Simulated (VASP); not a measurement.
## ScAl3: pressure against volume scale, fitted and tested on a withheld row

System: ScAl3, 1 Sc and 3 Al in the cell, space group Pm-3m. From the study “ScAl3: structure and properties in VASP”.

Method: BLYP; plane waves and PAW (Sc_sv, Al) (VASP 6.6.1). Settings shared by all rows: PAW datasets (Sc_sv, Al), PAW release PBE 64, 7×7×7 k-mesh, ENCUT 400 eV, ISMEAR -1, SIGMA 0.05 eV. The k-sampling is coarse for a metal, so the Fermi level, pressures and the shape of the cell carry errors. Modes at Γ alone can't show that the crystal is stable at other wave vectors. No search among competing phases was made, and a listed structure need not be the one stable at ambient conditions. All values are for a static lattice at zero temperature.

The table, with one value held back:

```
volume scale  pressure (GPa)
        0.94           5.330
        0.96           3.350
        0.98           1.573
           1               ?
        1.02          -1.451
        1.04          -2.726
        1.06          -3.865
```

**Question.** What pressure should the row at volume scale = 1 hold? Fit a suitable law to the other rows.

**Law.** The bulk modulus is B = −dP/d ln V, and it changes with volume, so the pressure is fitted as a parabola in u = ln(V/1). In symbols, P = c0 + c1 u + c2 u², with pressure in GPa.

**Fit.** Least squares on 6 rows gives c0 = -0.023177, c1 = -75.8067 and c2 = 171.429.

```
volume scale          u  computed      fit  computed − fit
        0.94  -0.061875     5.330   5.3237          0.0063
        0.96  -0.040822     3.350   3.3571         -0.0071
        0.98  -0.020203     1.573   1.5783         -0.0053
        1.02   0.019803    -1.451  -1.4571          0.0061
        1.04   0.039221    -2.726  -2.7327          0.0067
        1.06   0.058269    -3.865  -3.8583         -0.0067
```

At V = 1, where u = 0, the slope gives B = −dP/d ln V = 75.8 GPa. The fit crosses zero pressure at u = -3.1e-4, V = 0.9997.

**Prediction.** At volume scale = 1, u = 0, so the law predicts -0.0232 GPa. The computed value is -0.020 GPa, 0.0032 above the prediction. The row lies between fitted rows, so this is an interpolation. The miss is smaller than the rms residual of the fit, 0.0064.

Wall times in the study that this comes from, which may hold more runs than are used here (VASP, SCF, BLYP, ScAl3, 4 atoms, k-mesh 7×7×7, cutoff 400 eV): 7 runs, 13 to 15 s each, on 2 MPI ranks of AMD EPYC 7R43 (Zen 3), shared host.

[Lines on the potential files, build, host, timing and source positions are cut from VASP's logs without a mark.]

[Logs are printed without paths, hosts, clocks, repeated set-up lines and the standing remarks that a program may print on its own settings, such as how far it seeks lower states.]

[Hosts, paths, dates, database ids (printed as entryN), source tags and the programs' standing remarks are cut or masked in the printed files.]

[A measured line is paired with the nearest computed mode of its activity, which favours agreement.]

[In band tables of VASP the shares of atoms and orbitals are scaled to a sum of 1 inside the atoms' spheres.]
